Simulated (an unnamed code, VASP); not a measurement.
**Cross-check of B2O3 (glassy B2O3) between VASP and the unnamed code**

One calculation is typed for both programs; each brings its own data sets. How far apart do they land? The cell is taken from a series of runs on this material, whose earlier steps may have relaxed, scaled, displaced or heated it; both programs get it as it stands.

Program: the unnamed code. Level of theory: plane waves, with VASP 6.6.1 beside it; PBE. Results are calculated unless marked as measured.

### 1. The structure

The cell holds 150 atoms: 60 B and 90 O. Its edges and angles: a = 12.085 Å, b = 12.085 Å, c = 12.085 Å, α = 90.0°, β = 90.0°, γ = 90.0°. As first built, before any earlier steps moved the atoms or strained the cell (in the runner's words): 150 atoms (60 B, 90 O) placed at random at 1.93 g/cm^3, melted at 3000 K for 20 ps at fixed volume with the Buckingham and Coulomb pair potential of Guillot and Sator (Geochim. Cosmochim. Acta 71, 1249 (2007)) with the boron terms of Wang et al. (J. Non-Cryst. Solids 498, 294 (2018)). Quenched from 3000 K to 300 K at 100 K/ps and fixed volume, held 10 ps at zero pressure.

### 2. The unnamed code: single point, PBE

The unnamed code runs on its default PAW (the set named soft_2) files.

A single point takes one fixed geometry, so differences don't come from the geometry; what else differs is listed under the comparison.

The input, input.yaml:

```yaml
crystal:
  lattice:
    - [12.08459, 0.0, 0.0]
    - [0.0, 12.08459, 0.0]
    - [0.0, 0.0, 12.08459]
  atoms:
    - { symbol: B, position: [0.14201, 0.63979, 0.1794] }
    - { symbol: B, position: [0.42225, 0.43093, 0.39186] }
    - { symbol: B, position: [0.91998, 0.25359, 0.96601] }
    - { symbol: B, position: [0.13054, 0.31924, 0.9934] }
    - { symbol: B, position: [0.804, 0.68088, 0.47007] }
    - { symbol: B, position: [0.88613, 0.39674, 0.43321] }
    - { symbol: B, position: [0.18051, 0.65642, 0.96479] }
    - { symbol: B, position: [0.74021, 0.13659, 0.77942] }
    - { symbol: B, position: [0.2215, 0.84366, 0.85458] }
    - { symbol: B, position: [0.87283, 0.85657, 0.59189] }
    - { symbol: B, position: [0.56193, 0.46777, 0.56646] }
    - { symbol: B, position: [0.80713, 0.69639, 0.08861] }
    - { symbol: B, position: [0.68904, 0.93611, 0.07956] }
    - { symbol: B, position: [0.73912, 0.33813, 0.87518] }
    - { symbol: B, position: [0.98238, 0.77417, 0.36307] }
    - { symbol: B, position: [0.87228, 0.37944, 0.14677] }
    - { symbol: B, position: [0.2919, 0.36814, 0.6651] }
    - { symbol: B, position: [0.1739, 0.01373, 0.08833] }
    - { symbol: B, position: [0.30948, 0.77527, 0.26696] }
    - { symbol: B, position: [0.98642, 0.56604, 0.32892] }
    - { symbol: B, position: [0.28924, 0.75087, 0.66581] }
    - { symbol: B, position: [0.68416, 0.29906, 0.36948] }
    - { symbol: B, position: [0.97228, 0.35318, 0.64678] }
    - { symbol: B, position: [0.50857, 0.82936, 0.25782] }
    - { symbol: B, position: [0.94852, 0.52488, 0.0144] }
    - { symbol: B, position: [0.97773, 0.74543, 0.7599] }
    - { symbol: B, position: [0.6484, 0.40217, 0.17945] }
    - { symbol: B, position: [0.68183, 0.69335, 0.28006] }
    - { symbol: B, position: [0.83376, 0.07513, 0.5423] }
    - { symbol: B, position: [0.96773, 0.15523, 0.74992] }
[... 114 atom lines left out ...]
    - { symbol: O, position: [0.63379, 0.3416, 0.27781] }
    - { symbol: O, position: [0.20651, 0.34678, 0.58777] }
    - { symbol: O, position: [0.22336, 0.70975, 0.22095] }
    - { symbol: O, position: [0.21463, 0.77588, 0.58168] }
    - { symbol: O, position: [0.17156, 0.94721, 0.86003] }
    - { symbol: O, position: [0.85673, 0.1257, 0.77576] }
kpoints:
  mp_grid: { grid: [1, 1, 1] }
hamiltonian:
  xc: pbe
scf:
  occupations: { method: fermi_dirac, width: 0.05 }
output:
  forces: true
  eigenvalues: true
```

Command:

```
$ dft run input.yaml --threads 16 --pin off --max-ram 31232MiB --backend cpu --events-out ev --progress --plain --runs-dir out
```

Numbers of over 12 decimals in the logs are rounded to 6 here.

The log of the run:

```text
Engine: dft, aarch64-unknown-linux-gnu
Pseudopotentials: kind: paw
Pseudopotential: B, paw, valence charge 3, recommended cutoff 420 eV (normal), B.paw
Pseudopotential: O, paw, valence charge 6, recommended cutoff 420 eV (normal), O.paw
Functional definition: PBE
  parameter kappa = 0.804
  parameter beta = 0.066725
  exchange = pbe_x(kappa = kappa, mu = beta*pi^2/3)
  correlation = pbe_c(beta = beta)
Crystal: 150 atoms, lattice volume = 1764.801 Å³
Basis set: ecut = 420 eV, 34457 PW (Γ), exchange–correlation on 162×162×162 points (8 copies of the dense FFT grid, shifted against one another)
Bands: 510, of which v1, the nominal top of the filled ones, is band 360 counted from 1 (359 counted from 0)
Symmetry: 1 space group operations
Space group: P1 (ITA 1), of the structure as read, at distance tolerance 1.2e-4 Å
k-points: 1
Non-local potential: B, projectors of the file, l = 0: 2, l = 1: 2, l = 2: 1
Non-local potential: O, projectors of the file, l = 0: 2, l = 1: 2, l = 2: 1
PAW form: soft (Blöchl's): semilocal exchange-correlation on the pseudo side does not see the compensation charge
PAW one-centre angular grid: B, 110 points (default); XC on 64 Gauss nodes
PAW one-centre angular grid: O, 110 points (default); XC on 64 Gauss nodes
Initial density: superposition of atomic densities (neutral atoms: chi_scale 0, normalization atom), corrected by the library's trained network
Initial wavefunctions: pseudopotential atomic-orbital guess
Functional: x = pbe(κ = 0.804, μ = 0.219515), c = pbe(β = 0.066725)
SCF iter   1: F=—  HF=-60529.992488 eV  |F-HF|=—  |Δ(HF+E_count)|=         —  Δρ=4.25e-3  dr2=2.69e-1  ethr=1.77e-3  ⟨swp⟩=6.0  Hψ=2213  notcnv=0  defer=81
preconditioner: auto → Resta (q_TF=auto, 2.350 Å⁻¹)  ε∞=3.1  [insulator: Δε(μ)=4.458 eV  Ē_g=16.527 eV  σ=0.050 eV  W_gap=1.00  n_scr=388 (ndim 8)  ℏωp=23.7 eV  f_vac=0.194  D(μ)=0.00/eV (n_scr^D=0)  ε∞_Penn≈3.1]
SCF iter   2: F=—  HF=-60529.989869 eV  |F-HF|=—  |Δ(HF+E_count)|=   2.62e-3  Δρ=1.97e-3  dr2=4.49e-2  ethr=3.74e-5  ⟨swp⟩=2.0  Hψ=952  notcnv=0  defer=145
SCF iter   3: F=—  HF=-60529.998927 eV  |F-HF|=—  |Δ(HF+E_count)|=   9.06e-3  Δρ=7.72e-4  dr2=1.11e-2  ethr=6.24e-6  ⟨swp⟩=3.0  Hψ=879  notcnv=0  defer=52
automatic band count: iteration 3 solves 417 bands in place of 510: the levels show a gap, and the empty bands left out lie too high to hold charge; the band table lists the bands solved (type scf.n_extra_bands for more)
SCF iter   4: F=—  HF=-60529.999327 eV  |F-HF|=—  |Δ(HF+E_count)|=   4.01e-4  Δρ=1.92e-4  dr2=7.08e-4  ethr=1.54e-6  ⟨swp⟩=2.0  Hψ=635  notcnv=0  defer=52
SCF iter   5: F=—  HF=-60529.999405 eV  |F-HF|=—  |Δ(HF+E_count)|=   7.80e-5  Δρ=1.05e-4  dr2=1.66e-4  ethr=9.84e-8  ⟨swp⟩=2.0  Hψ=725  notcnv=0  defer=52
SCF iter   6: F=—  HF=-60529.999396 eV  |F-HF|=—  |Δ(HF+E_count)|=   9.28e-6  Δρ=2.62e-5  dr2=1.25e-5  ethr=2.30e-8  ⟨swp⟩=2.0  Hψ=725  notcnv=0  defer=52
SCF iter   7: F=—  HF=-60530.003993 eV  |F-HF|=—  |Δ(HF+E_count)|=   4.60e-3  Δρ=1.24e-5  dr2=2.33e-6  ethr=1.73e-9  ⟨swp⟩=2.0  Hψ=776  notcnv=0  defer=52
SCF iter   8: F=—  HF=-60530.003993 eV  |F-HF|=—  |Δ(HF+E_count)|=   3.11e-7  Δρ=4.97e-6  dr2=3.84e-7  ethr=3.24e-10  ⟨swp⟩=2.0  Hψ=725  notcnv=0  defer=52
SCF iter   9: F=-60530.003993 eV  HF=-60530.003993 eV  |F-HF|=1.50e-8  |Δ(HF+E_count)|=   4.68e-8  Δρ=1.11e-6  dr2=3.20e-8  ethr=1.39e-11  ⟨swp⟩=11.0  Hψ=1827  notcnv=0
SCF 1 converged in 9 iterations: F = -60530.003993 eV  dr2 = 3.20e-8
  greatest PAW one-centre occupation: 0.860 electrons in one spin orbital (limit 2), on the O atom at site 118 (counted from 0), in its partial waves of l = 0
SCF converged after 9 iterations
Free energy (F): -60530.003993 eV
Harris-Foulkes:  -60530.003993 eV  (|F-HF|=1.50e-8)
Internal energy: -60530.003993 eV  (E = F + TS)
E sigma→0 (E₀):  -60530.003993 eV
Fermi energy:    3.642751 eV
--- Per-component energies (eV) ---
  E_band       = -4651.477811
  E_kinetic    = 18621.842398
  E_local      = -54992.206362  (includes V_loc(G=0)·N_el)
  E_nonlocal   = 5017.807822
  E_hartree    = 20371.968125
  E_xc         = -8428.483100
  E_vxc        = -10574.531141  (∫ρ·V_xc dr)
  E_paw        = -19022.984145  (= ΣΔE_a)
  E_vpaw       = -3468.563558  (= ΣTr[D̂ρ^β])
  E_aug_tail   = 0.230453  (compensation charges beyond the density's cutoff)
  E_ewald      = -22098.179184
  E_smearing   = -0.000000  (= −TS)
  E_closure    = 0.000000  (closes the sum)
  Σ components = -60530.003993   (vs F -60530.003993, Δ=0.00e0)
--- Forces (eV/Å), atoms counted from 1 ---
  atom   1  B      0.35484378    -0.07675363     0.58463531
  atom   2  B     -2.01950687    -1.70569622     2.35811955
  atom   3  B     -0.40450184    -1.88788336    -0.18756684
  atom   4  B     -0.35650985     0.07502088    -0.04626950
  atom   5  B     -1.53286339    -1.44747201     0.38133354
[...]
atom  62  O     -0.24569561    -0.24601280     0.17099756
  atom  63  O      0.33645836    -1.51328563    -0.64077402
  atom  64  O     -0.39552461    -0.20158974     0.97781661
  atom  65  O      0.60960206    -0.37774827     0.82012173
  atom  66  O     -0.48528768     0.28500020    -0.55967783
  atom  67  O      1.37871831    -1.28417281    -0.83560807
  atom  68  O      0.04162157     0.89888223    -0.10861549
  atom  69  O     -0.21489004     0.20402020     0.44516776
  atom  70  O     -0.25799097     0.35936117    -0.30285075
  atom  71  O     -0.70247223    -0.25262815     0.61842193
  atom  72  O      0.23419123     0.27343141    -0.20055755
  atom  73  O     -0.99441701     0.12634243     0.61937769
  atom  74  O      0.35596881    -0.10298653    -0.43131923
  atom  75  O     -0.35448549     0.76927663     0.01223584
  atom  76  O     -0.81302093    -0.72324767     0.99499528
  atom  77  O     -0.03361654    -0.07925836     0.30938703
  atom  78  O     -0.28735209     0.62083459    -0.10490672
  atom  79  O     -0.08208906    -0.21516190     0.22863955
  atom  80  O     -0.15002348     0.20365621    -0.71658061
[...]
atom 143  O     -0.52854995     0.20999297     0.77503779
  atom 144  O      0.54101929     0.63916865    -0.52368101
  atom 145  O     -1.49258262     0.11261892    -0.75255526
  atom 146  O      0.28483663     0.17747477     0.78589945
  atom 147  O      1.27517773     1.14586656     0.56993177
  atom 148  O     -0.60955184     0.11214733     0.04149781
  atom 149  O      0.37701476    -0.29229773    -1.09514236
  atom 150  O      1.11536468    -0.64544943    -0.69665771
  max |Σ_I F_I| component: 3.00e-5 eV/Å
--- Band table (eV) ---
  k-point 0: bands = [... 356 lower, 1.2055, 1.2853, 1.3093, 1.4494, 5.8310, 6.0923, 6.2053, 6.2283, ... 53 higher]
```

Elapsed: 7.5 s, on 16 threads of Arm Neoverse V2, shared host; peak memory 2.5 GiB.

### 3. VASP: single point, PBE

The same cell, functional, mesh and smearing now go to VASP, with its own data sets.

Lines of VASP's logs that name or quote its potential files are left out.

The input, INCAR:

```
SYSTEM = B2O3
PREC = Accurate
ENCUT = 520
EDIFF = 1E-06
NELM = 120
ISMEAR = -1
SIGMA = 0.05
LREAL = Auto
ALGO = Normal
GGA = PE
NBANDS = 465
LORBIT = 11
LWAVE = .FALSE.
LCHARG = .FALSE.
ISIF = 2
LASPH = .TRUE.
GGA_COMPAT = .FALSE.
EFERMI = MIDGAP
```

The input, POSCAR:

```
B2O3
1.0
   12.0845900000      0.0000000000      0.0000000000
    0.0000000000     12.0845900000      0.0000000000
    0.0000000000      0.0000000000     12.0845900000
B O
60 90
Direct
    0.1420100000      0.6397900000      0.1794000000
    0.4222500000      0.4309300000      0.3918600000
    0.9199800000      0.2535900000      0.9660100000
    0.1305400000      0.3192400000      0.9934000000
    0.8040000000      0.6808800000      0.4700700000
    0.8861300000      0.3967400000      0.4332100000
    0.1805100000      0.6564200000      0.9647900000
    0.7402100000      0.1365900000      0.7794200000
    0.2215000000      0.8436600000      0.8545800000
    0.8728300000      0.8565700000      0.5918900000
    0.5619300000      0.4677700000      0.5664600000
    0.8071300000      0.6963900000      0.0886100000
    0.6890400000      0.9361100000      0.0795600000
    0.7391200000      0.3381300000      0.8751800000
    0.9823800000      0.7741700000      0.3630700000
    0.8722800000      0.3794400000      0.1467700000
    0.2919000000      0.3681400000      0.6651000000
    0.1739000000      0.0137300000      0.0883300000
    0.3094800000      0.7752700000      0.2669600000
    0.9864200000      0.5660400000      0.3289200000
    0.2892400000      0.7508700000      0.6658100000
    0.6841600000      0.2990600000      0.3694800000
    0.9722800000      0.3531800000      0.6467800000
    0.5085700000      0.8293600000      0.2578200000
    0.9485200000      0.5248800000      0.0144000000
    0.9777300000      0.7454300000      0.7599000000
    0.6484000000      0.4021700000      0.1794500000
    0.6818300000      0.6933500000      0.2800600000
    0.8337600000      0.0751300000      0.5423000000
    0.9677300000      0.1552300000      0.7499200000
[... 114 atom lines left out ...]
    0.6337900000      0.3416000000      0.2778100000
    0.2065100000      0.3467800000      0.5877700000
    0.2233600000      0.7097500000      0.2209500000
    0.2146300000      0.7758800000      0.5816800000
    0.1715600000      0.9472100000      0.8600300000
    0.8567300000      0.1257000000      0.7757600000
```

The input, KPOINTS:

```
Automatic mesh
0
Gamma
1 1 1
0 0 0
```

PAW data sets: B and O (PBE family, release 64).

Command:

```
$ export OMP_NUM_THREADS=3
$ mpirun -np 1 vasp_gam
```

The log of the run:

```text
[banner, memory and clock lines left out]
running    1 mpi-ranks, on    1 nodes
[...]
Offloading initialized ...    1 GPUs detected
[...]
LDA part: xc-table for (Slater+PW92), standard interpolation
 POSCAR, INCAR and KPOINTS ok, starting setup
[...]
entering main loop
       N       E                     dE             d eps       ncg     rms          rms(c)
DAV:   1     0.654860361628E+04    0.65486E+04   -0.43708E+05   962   0.153E+03
DAV:   2    -0.713122908242E+03   -0.72617E+04   -0.69765E+04  1155   0.389E+02
DAV:   3    -0.127773544214E+04   -0.56461E+03   -0.55888E+03  1068   0.114E+02
DAV:   4    -0.128914793467E+04   -0.11412E+02   -0.11359E+02  1084   0.172E+01
[...]
DAV:  16    -0.117924896026E+04    0.22494E-05   -0.52987E-05  1052   0.204E-02    0.128E-02
DAV:  17    -0.117924895727E+04    0.29904E-05   -0.12557E-05  1076   0.987E-03    0.634E-03
DAV:  18    -0.117924895692E+04    0.35320E-06   -0.56969E-06  1060   0.545E-03
   1 F= -.11792490E+04 E0= -.11792490E+04  d E =-.465635E-18
```

Parts of OUTCAR (step 3):

```text
  FREE ENERGIE OF THE ION-ELECTRON SYSTEM (eV)
  ---------------------------------------------------
  free  energy   TOTEN  =     -1179.2489569159 eV

  energy  without entropy=    -1179.2489569159  energy(sigma->0) =    -1179.24895692
```

The run ends at a pressure of -9.72 GPa, with forces up to 3.8 eV/Å.

### 4. Side by side

Known differences besides the potentials themselves: the cutoff is 420 eV in the unnamed code and 520 eV in VASP (PREC = Accurate, projectors in real space). Total energies have different zeros and are not compared.

The two programs side by side:

```tsv
quantity	unnamed code	VASP	difference
gap on the k mesh (eV)	4.382	4.369	+0.012
```

Forces on 8 of the 150 atoms, those with the largest forces and the largest differences (eV/Å; atoms numbered as in POSCAR):

```tsv
atom	unnamed code x, y, z	VASP x, y, z
B2	-2.020, -1.706, 2.358	-1.952, -1.713, 2.321
B12	-0.146, -2.957, 0.020	-0.113, -2.953, 0.060
B14	2.192, -1.737, -0.485	2.140, -1.728, -0.473
B15	3.788, -0.754, -0.034	3.727, -0.683, -0.021
B18	-0.165, 0.114, -2.373	-0.152, 0.124, -2.291
B27	2.135, -1.269, -0.185	2.078, -1.243, -0.195
B36	-1.685, 1.929, -2.179	-1.615, 1.921, -2.159
B58	-0.689, 2.524, 0.059	-0.688, 2.485, 0.043
```

The forces differ by 19 meV/Å r.m.s., which is 2.4 % of the r.m.s. force of 0.824 eV/Å (both taken over all components). A gap on the mesh is an upper bound, since the band edges may lie between its points.

### 5. Outcome

| Property | Result |
| --- | --- |
| r.m.s. force difference (single point, PBE) | 2.4 % of the r.m.s. force |

What this shows: The r.m.s. force difference is 2.4 % of the r.m.s. force (single point, PBE), within the 3 % picked in this series as the mark of a large difference. How closely two codes agree says nothing of how well the functional describes the real material.

[Lines on the potential files, build, host, timing and source positions are cut from VASP's logs without a mark.]

[Logs are printed without paths, hosts, clocks, repeated set-up lines and the standing remarks that a program may print on its own settings, such as how far it seeks lower states.]

[Hosts, paths, dates, database ids (printed as entryN), source tags and the programs' standing remarks are cut or masked in the printed files.]

[VASP runs that did not converge can be left out without a line of their own.]
